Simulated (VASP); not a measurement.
# TiRe (Pm-3m) in VASP: a series of runs

Runs on TiRe. Level: r2SCAN. Tasks: single point.

Everything below comes from runs of VASP 6.6.1. Logs are shortened: lines on timing, memory, paths and dates and some standing lists are left out, and cuts for length are marked.

## 1. The cell of the first run

Symmetry: Pm-3m, No. 221, cubic system. The conventional cell has a = 3.001 Å, b = 3.001 Å, c = 3.001 Å, α = 90.00°, β = 90.00°, γ = 90.00°. Ti (site symmetry m-3m) has 8 Re at 2.60 Å and 6 Ti at 3.00 Å within 3.4 Å. Re (site symmetry m-3m) has 8 Ti at 2.60 Å and 6 Re at 3.00 Å within 3.4 Å.

## 2. Single point, r2SCAN

The input, POSCAR:

```
TiRe
1.0
    3.0005249393      0.0000000000      0.0000000000
    0.0000000000      3.0005249393      0.0000000000
    0.0000000000      0.0000000000      3.0005249393
Ti Re
1 1
Direct
    0.5000000000      0.5000000000      0.5000000000
    0.0000000000      0.0000000000      0.0000000000
```

The input, INCAR.step1:

```
SYSTEM = TiRe
  ALGO = Normal
  EDIFF = 1E-4
  ENCUT = 520
  GGA = PE
  ISMEAR = -1
  LASPH = .True.
  LCHARG = .False.
  LREAL = .False.
  LWAVE = .True.
  NBANDS = 16
  NELM = 100
  PREC = Accurate
  SIGMA = 0.15
```

The input, INCAR.step2:

```
SYSTEM = TiRe
  ALGO = Normal
  EDIFF = 1E-6
  ENCUT = 520
  ISIF = 2
  ISMEAR = -1
  ISTART = 1
  LASPH = .True.
  LCHARG = .True.
  LELF = .True.
  LMIXTAU = .True.
  LREAL = .False.
  LVHAR = .True.
  LWAVE = .False.
  METAGGA = R2SCAN
  NBANDS = 16
  NELM = 100
  PREC = Accurate
  SIGMA = 0.15
```

The input, KPOINTS:

```
k-points
0
Gamma
  9 9 9
  0 0 0
```

Potentials or basis: VASP PAW PBE potentials, release 64 (Ti_sv, Re).

Command:

```bash
cat potpaw_PBE.64/Ti_sv/POTCAR potpaw_PBE.64/Re/POTCAR > POTCAR
cp INCAR.step1 INCAR
mpirun -np 1 vasp_std > vasp.out
cp INCAR.step2 INCAR
mpirun -np 1 vasp_std > vasp.out
```

OUTCAR:

```text
SYSTEM = TiRe
   EDIFF = 1E-6
   ENCUT = 520
   ISIF = 2
   ISMEAR = -1
   ISTART = 1
   LASPH = .True.
   LREAL = .False.
   METAGGA = R2SCAN
   NELM = 100
   PREC = Accurate

 ion  position               nearest neighbor table
   1  0.500  0.500  0.500-   2 2.60   2 2.60   2 2.60   2 2.60   2 2.60   2 2.60   2 2.60   2 2.60

   2  0.000  0.000  0.000-   1 2.60   1 2.60   1 2.60   1 2.60   1 2.60   1 2.60   1 2.60   1 2.60

  LATTYP: Found a simple cubic cell.
 ALAT       =     3.0005249393

  Lattice vectors:

 A1 = (   3.0005249393,   0.0000000000,   0.0000000000)
 A2 = (   0.0000000000,   3.0005249393,   0.0000000000)
 A3 = (   0.0000000000,   0.0000000000,   3.0005249393)

Analysis of symmetry for initial positions (statically):
=====================================================================
 Subroutine PRICEL returns:
 Original cell was already a primitive cell.

 Routine SETGRP: Setting up the symmetry group for a
 simple cubic supercell.

 Subroutine GETGRP returns: Found 48 space group operations
 (whereof 48 operations were pure point group operations)
 out of a pool of 48 trial point group operations.

The static configuration has the point symmetry O_h .

Analysis of symmetry for dynamics (positions and initial velocities):
=====================================================================
 Subroutine PRICEL returns:
 Original cell was already a primitive cell.

 Routine SETGRP: Setting up the symmetry group for a
 simple cubic supercell.

 Subroutine GETGRP returns: Found 48 space group operations
 (whereof 48 operations were pure point group operations)
 out of a pool of 48 trial point group operations.

The dynamic configuration has the point symmetry O_h .

 Subroutine INISYM returns: Found 48 space group operations
 (whereof 48 operations are pure point group operations),
 and found     1 'primitive' translations

----------------------------------------------------------------------------------------

                                     Primitive cell

  volume of cell :      27.0142

  direct lattice vectors                    reciprocal lattice vectors
     3.000524939  0.000000000  0.000000000     0.333275017  0.000000000  0.000000000
     0.000000000  3.000524939  0.000000000     0.000000000  0.333275017  0.000000000
     0.000000000  0.000000000  3.000524939     0.000000000  0.000000000  0.333275017

  length of vectors
     3.000524939  3.000524939  3.000524939     0.333275017  0.333275017  0.333275017

  position of ions in fractional coordinates (direct lattice)
     0.500000000  0.500000000  0.500000000
     0.000000000  0.000000000  0.000000000

  ion indices of the primitive-cell ions
   primitive index   ion index
                 1           1
                 2           2

----------------------------------------------------------------------------------------

 KPOINTS: k-points

Automatic generation of k-mesh.
 Grid dimensions read from file:
 generate k-points for:    9    9    9

 Generating k-lattice:

  Cartesian coordinates                     Fractional coordinates (reciprocal lattice)
     0.037030557  0.000000000  0.000000000     0.111111111  0.000000000  0.000000000
     0.000000000  0.037030557  0.000000000     0.000000000  0.111111111  0.000000000
     0.000000000  0.000000000  0.037030557     0.000000000  0.000000000  0.111111111

  Length of vectors
     0.037030557  0.037030557  0.037030557

  Shift w.r.t. Gamma in fractional coordinates (k-lattice)
     0.000000000  0.000000000  0.000000000

 Subroutine IBZKPT returns following result:
 ===========================================

 Found     35 irreducible k-points:

 Following reciprocal coordinates:
            Coordinates               Weight
  0.000000  0.000000  0.000000      1.000000
  0.111111  0.000000  0.000000      6.000000
  0.222222  0.000000  0.000000      6.000000
  0.333333  0.000000  0.000000      6.000000
  0.444444  0.000000  0.000000      6.000000
  0.111111  0.111111  0.000000     12.000000
[... 16 lines left out ...]
  0.333333  0.333333  0.111111     24.000000
  0.444444  0.333333  0.111111     48.000000
 [... further k-points ...]
   k-points           NKPTS =     35   k-points in BZ     NKDIM =     35   number of bands    NBANDS=     16
   number of dos      NEDOS =    301   number of ions     NIONS =      2
   total plane-waves  NPLWV =  13824
   dimension x,y,z NGX =    24 NGY =   24 NGZ =   24
   dimension x,y,z NGXF=    48 NGYF=   48 NGZF=   48
   ions per type =               1   1
   NGX,Y,Z   is equivalent  to a cutoff of  13.30, 13.30, 13.30 a.u.
   NGXF,Y,Z  is equivalent  to a cutoff of  26.59, 26.59, 26.59 a.u.
 SYSTEM =  TiRe
   PREC   = accura    normal or accurate (medium, high low for compatibility)
   ISTART =      1    job   : 0-new  1-cont  2-samecut
   ICHARG =      0    charge: 1-file 2-atom 10-const
   ISPIN  =      1    spin polarized calculation?
   LNONCOLLINEAR =      F non collinear calculations
   LSORBIT =      F    spin-orbit coupling
   LASPH  =      T    aspherical Exc in radial PAW
   ENCUT  =  520.0 eV  38.22 Ry    6.18 a.u.   5.58  5.58  5.58*2*pi/ulx,y,z
   NELM   =    100;   NELMIN=  2; NELMDL=  0     # of ELM steps
   EDIFF  = 0.1E-05   stopping-criterion for ELM
   LREAL  =      F    real-space projection
   EDIFFG = 0.1E-04   stopping-criterion for IOM
   NSW    =      0    number of steps for IOM
   IBRION =     -1    ionic relax: 0-MD 1-quasi-New 2-CG
   NFREE  =      0    steps in history (QN), initial steepest desc. (CG)
   ISIF   =      2    stress and relaxation
   ISYM   =      2    0-nonsym 1-usesym 2-fastsym
   POTIM  = 0.5000    time-step for ionic-motion
   TEBEG  =    0.0;   TEEND  =   0.0 temperature during run
   PSTRESS=    0.0 pullay stress
   NELECT =      19.0000    total number of electrons
   NUPDOWN=      -1.0000    fix difference up-down
   EMIN   =  10.00;   EMAX   =-10.00  energy-range for DOS
   EFERMI =   0.00;   METHOD = LEGACY
   ISMEAR =    -1;   SIGMA  =   0.15  broadening in eV -4-tet -1-fermi 0-gaus
   EFERMI_NEDOS =   21; number of points for ismear=-14 and -15
   IALGO  =     38    algorithm
   IMIX   =      4    mixing-type and parameters
     AMIX     =   0.40;   BMIX     =  1.00
     AMIX_MAG =   1.60;   BMIX_MAG =  1.00
  volume/ion in A,a.u.               =      13.51        91.15
  Fermi-wavevector in a.u.,A,eV,Ry     =   1.455891  2.751235 28.839152  2.119618
  Thomas-Fermi vector in A             =   2.572873
   LORBIT       =      0    0 simple, 1 ext, 2 COOP (PROOUT), +10 PAW based schemes
   METAGGA = R2SCAN    functional components
   LHFCALC =     F    Hartree Fock is set to
   AEXX    =    0.0000 exact exchange contribution
   IVDW    =     0    specifies the selected vdW correction
   LEPSILON=     F    determine dielectric tensor
   LRPA    =     F    only Hartree local field effects (RPA)
 non-spin polarized calculation
  energy-cutoff  :      520.00
  volume of cell :       27.01
 maximum number of plane-waves:       743
 NGX is ok and might be reduce to    24
   NGX = 11   NGY = 11   NGZ = 11

 number of electron      18.9999995 magnetization

 Free energy of the ion-electron system (eV)
  ---------------------------------------------------
  ext. energy  EPLUGINS =         0.00000000
  ---------------------------------------------------
  free energy    TOTEN  =       -66.08894343 eV

  energy without entropy =      -65.99531751  energy(sigma->0) =      -66.04213047

 E-fermi :   9.4879     XC(G=0): -14.6766

 val. band max:        9.3880809598   @ k =   0.4444   0.0000   0.0000
 cond. band min:       9.4925778200   @ k =   0.1111   0.0000   0.0000
 fundamental gap:      0.1044968602
 Fermi energy:         9.4878865148

 k-point     1 :       0.0000    0.0000    0.0000
  band No.  band energies     occupation
      1     -48.6680      2.00000
      2     -23.7897      2.00000
      3     -23.7897      2.00000
      4     -23.7897      2.00000
      5       0.9653      2.00000
      6       4.3337      2.00000
[... 8 lines left out ...]
     15      15.1303      0.00000
     16      20.4707      0.00000

 k-point     2 :       0.1111    0.0000    0.0000
  band No.  band energies     occupation
      1     -48.6629      2.00000
      2     -23.8329      2.00000
      3     -23.7897      2.00000
      4     -23.7897      2.00000
      5       1.2782      2.00000
      6       4.4921      2.00000
[... 8 lines left out ...]
     15      14.9167      0.00000
     16      19.5732      0.00000

 k-point     3 :       0.2222    0.0000    0.0000
  band No.  band energies     occupation
      1     -48.6500      2.00000
      2     -23.9411      2.00000
      3     -23.7897      2.00000
      4     -23.7897      2.00000
      5       2.1383      2.00000
      6       4.9522      2.00000
[... 8 lines left out ...]
     15      14.3324      0.00000
     16      17.6877      0.00000

 k-point     4 :       0.3333    0.0000    0.0000
  band No.  band energies     occupation
      1     -48.6353      2.00000
      2     -24.0622      2.00000
      3     -23.7897      2.00000
      4     -23.7897      2.00000
      5       3.2937      2.00000
      6       5.6503      2.00000
[... 8 lines left out ...]
     15      13.8485      0.00000
     16      15.8773      0.00000

 k-point     5 :       0.4444    0.0000    0.0000
  band No.  band energies     occupation
      1     -48.6257      2.00000
      2     -24.1401      2.00000
      3     -23.7897      2.00000
      4     -23.7897      2.00000
      5       4.2381      2.00000
      6       6.3507      2.00000
[... 8 lines left out ...]
     15      13.9902      0.00000
     16      14.8940      0.00000

 k-point     6 :       0.1111    0.1111    0.0000
  band No.  band energies     occupation
      1     -48.6581      2.00000
      2     -23.8412      2.00000
      3     -23.8217      2.00000
      4     -23.7891      2.00000
      5       1.5785      2.00000
      6       4.6849      2.00000
[... 8 lines left out ...]
     15      15.2112      0.00000
     16      20.1517      0.00000

 k-point     7 :       0.2222    0.1111    0.0000
  band No.  band energies     occupation
      1     -48.6460      2.00000
      2     -23.9381      2.00000
      3     -23.8259      2.00000
      4     -23.7877      2.00000
      5       2.3968      2.00000
      6       5.1215      2.00000
[... 8 lines left out ...]
     15      14.9630      0.00000
     16      18.4182      0.00000

 k-point     8 :       0.3333    0.1111    0.0000
  band No.  band energies     occupation
      1     -48.6321      2.00000
      2     -24.0541      2.00000
      3     -23.8231      2.00000
      4     -23.7862      2.00000
      5       3.4797      2.00000
      6       5.7426      2.00000
[... 8 lines left out ...]
     15      14.2655      0.00000
     16      16.3840      0.00000

 k-point     9 :       0.4444    0.1111    0.0000
  band No.  band energies     occupation
      1     -48.6231      2.00000
      2     -24.1289      2.00000
      3     -23.8212      2.00000
      4     -23.7852      2.00000
      5       4.3666      2.00000
      6       6.3029      2.00000
[... 8 lines left out ...]
     15      14.0413      0.00000
     16      15.0123      0.00000
[... 172 lines left out ...]
 k-point    19 :       0.4444    0.1111    0.1111
  band No.  band energies     occupation
      1     -48.6204      2.00000
      2     -24.1193      2.00000
      3     -23.8235      2.00000
      4     -23.8115      2.00000
      5       4.5639      2.00000
      6       6.3247      2.00000
[... 8 lines left out ...]
     15      14.2340      0.00000
     16      15.3705      0.00000

 k-point    20 :       0.2222    0.2222    0.1111
  band No.  band energies     occupation
      1     -48.6322      2.00000
      2     -23.9386      2.00000
      3     -23.9021      2.00000
      4     -23.8191      2.00000
      5       3.3549      2.00000
      6       5.7002      2.00000
[... 8 lines left out ...]
     15      14.6980      0.00000
     16      19.9620      0.00000

 k-point    21 :       0.3333    0.2222    0.1111
  band No.  band energies     occupation
      1     -48.6209      2.00000
      2     -24.0284      2.00000
      3     -23.9054      2.00000
      4     -23.8124      2.00000
      5       4.1635      2.00000
      6       5.9033      2.00000
[... 8 lines left out ...]
     15      14.5407      0.00000
     16      18.1322      0.00000

 k-point    22 :       0.4444    0.2222    0.1111
  band No.  band energies     occupation
      1     -48.6136      2.00000
      2     -24.0950      2.00000
      3     -23.8997      2.00000
      4     -23.8072      2.00000
      5       4.7769      2.00000
      6       5.7501      2.00000
[... 8 lines left out ...]
     15      14.6616      0.00000
     16      16.1753      0.00000

 k-point    23 :       0.3333    0.3333    0.1111
  band No.  band energies     occupation
      1     -48.6118      2.00000
      2     -24.0184      2.00000
      3     -23.9908      2.00000
      4     -23.8034      2.00000
      5       4.4938      2.00000
      6       5.4842      2.00000
[... 8 lines left out ...]
     15      14.7694      0.00000
     16      18.0396      0.00000

 k-point    24 :       0.4444    0.3333    0.1111
  band No.  band energies     occupation
      1     -48.6058      2.00000
      2     -24.0677      2.00000
      3     -23.9903      2.00000
      4     -23.7971      2.00000
      5       4.6724      2.00000
      6       5.0819      2.00000
[... 8 lines left out ...]
     15      15.5336      0.00000
     16      16.7401      0.00000

 [... further k-points ...]

------------------------ aborting loop because EDIFF is reached ----------------------------------------

  FORCE on cell =-STRESS in cart. coord.  units (eV):
  Direction    XX          YY          ZZ          XY          YZ          ZX
  --------------------------------------------------------------------------------------
  -------------------------------------------------------------------------------------
  Total        5.2969321      5.2969321      5.2969321     -0.0000000     -0.0000000      0.0000000
  in kB      314.1544866    314.1544866    314.1544866     -0.0000000     -0.0000000      0.0000000
  external PRESSURE =     314.1544866 kB  Pullay stress =       0.0000000 kB

 VOLUME and BASIS-vectors are now :
 -----------------------------------------------------------------------------
  energy-cutoff  :      520.00
  volume of cell :       27.01
      direct lattice vectors                 reciprocal lattice vectors
     3.000524939  0.000000000  0.000000000     0.333275017  0.000000000  0.000000000
     0.000000000  3.000524939  0.000000000     0.000000000  0.333275017  0.000000000
     0.000000000  0.000000000  3.000524939     0.000000000  0.000000000  0.333275017

 POSITION                                       TOTAL-FORCE (eV/Angst)
 -----------------------------------------------------------------------------------
      1.50026      1.50026      1.50026         0.000000      0.000000      0.000000
      0.00000      0.00000      0.00000         0.000000      0.000000      0.000000
 -----------------------------------------------------------------------------------
    total drift:                                0.000000      0.000000     -0.000000

  FREE ENERGIE OF THE ION-ELECTRON SYSTEM (eV)
  ---------------------------------------------------
  free  energy   TOTEN  =       -66.0889434348 eV

  energy  without entropy=      -65.9953175072  energy(sigma->0) =      -66.04213047
```

Run time: 58 s. Hardware: 1 thread of Intel Xeon 8481C, shared host; peak memory 0.15 GiB.

What came out:

```
Free energy            : -66.0889 eV
Pressure               : 31.4 GPa
Band gap on the k mesh : zero (an odd number of electrons rules out a gap without spin polarisation)
```

Levels at points of the mesh, in eV from the Fermi level:
```csv
k point,band 7,band 8,band 9,band 10,band 11,band 12,band 13,band 14
"(0.00, 0.00, 0.00)",-5.15,-0.12,-0.12,-0.12,3.51,3.51,5.64,5.64
```

Caveat: the cell stands under pressure; the PAW data sets were made with another functional, which shifts forces and pressure a little; spin-orbit coupling is left out, which moves the levels of the heavy elements.

(Part 1 of 2 ends here.)

The gap in the log of VASP goes by the Fermi energy; the results here count the filled bands.